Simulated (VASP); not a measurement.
A run of VASP 6.6.1:

Contents of INCAR:

```
SYSTEM = KCl
  ALGO = Normal
  EDIFF = 1E-7
  ENCUT = 340
  GGA = CA
  IBRION = 0
  ISMEAR = 0
  ISYM = 0
  KPAR = 2
  LASPH = .True.
  LCHARG = .False.
  LREAL = .False.
  LWAVE = .False.
  NELMIN = 4
  NSW = 9
  POTIM = 1
  PREC = Accurate
  SIGMA = 0.03
  SMASS = -2
```

File KPOINTS:

```
Automatic mesh
0
Gamma
  7 7 7
  0 0 0
```

Contents of POSCAR:

```
KCl
1.0
    0.0000000000      3.1464700000      3.1464700000
    3.1464700000      0.0000000000      3.1464700000
    3.1464700000      3.1464700000      0.0000000000
K Cl
1 1
Direct
    0.0060452587     -0.0060452587     -0.0060452587
    0.4933325998      0.5066674002      0.5066674002

    0.0095106126   0.0000000000   0.0000000000
   -0.0104893874   0.0000000000   0.0000000000
```

Potentials or basis: VASP PAW LDA potentials, release 64 (K_pv, Cl).

Run with:

```console
$ cat potpaw_LDA.64/K_pv/POTCAR potpaw_LDA.64/Cl/POTCAR > POTCAR
$ mpirun -np 2 vasp_std > vasp.out
```

Hardware: 2 MPI ranks on Intel(R) Xeon(R) Platinum 8259CL CPU @ 2.50GHz (Skylake/Cascade Lake), with other jobs on the host.

Estimate the wall time of this run.

It took 95 s on 2 MPI ranks on Intel(R) Xeon(R) Platinum 8259CL CPU @ 2.50GHz (Skylake/Cascade Lake) (shared host), peak memory 0.25 GiB a rank. Counts: scf iterations 49, k points 172, ion steps 9.
